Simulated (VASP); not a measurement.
A run of VASP 6.6.1:

File INCAR:

```
PREC = Accurate
ENCUT = 900
EDIFF = 1E-8
ISMEAR = 0
SIGMA = 0.02
LREAL = F
LASPH = T
NELM = 100
ALGO = Normal
ISIF = 2
LWAVE = F
LCHARG = F
ISPIN = 2
MAGMOM = 3 0
LORBIT = 11
LMAXMIX = 6
METAGGA = R2SCAN
LMIXTAU = T
NBANDS = 25
ADDGRID = F
```

The input KPOINTS:

```
Automatic mesh
0
Gamma
  9 9 9
```

Contents of POSCAR:

```
ErTe
1.0
    0.0000000000      3.0315000000      3.0315000000
    3.0315000000      0.0000000000      3.0315000000
    3.0315000000      3.0315000000      0.0000000000
Er Te
1 1
Direct
    0.0000000000      0.0000000000      0.0000000000
    0.5000000000      0.5000000000      0.5000000000
```

Potentials or basis: VASP PAW PBE potentials, release 64 (Er, Te).

The run is started by

```sh
$ cat potpaw_PBE.64/Er/POTCAR potpaw_PBE.64/Te/POTCAR > POTCAR
$ mpirun -np 1 vasp_std > vasp.out
```

Hardware: 1 thread of Intel(R) Xeon(R) 6975P-C (Granite Rapids), on a shared host.

Question: How long does it take, and how much memory?

Answer: Run time: 14 min on 1 thread of Intel(R) Xeon(R) 6975P-C (Granite Rapids), on a shared host, peak memory 0.5 GiB. Counts: scf iterations 30, k points 35.
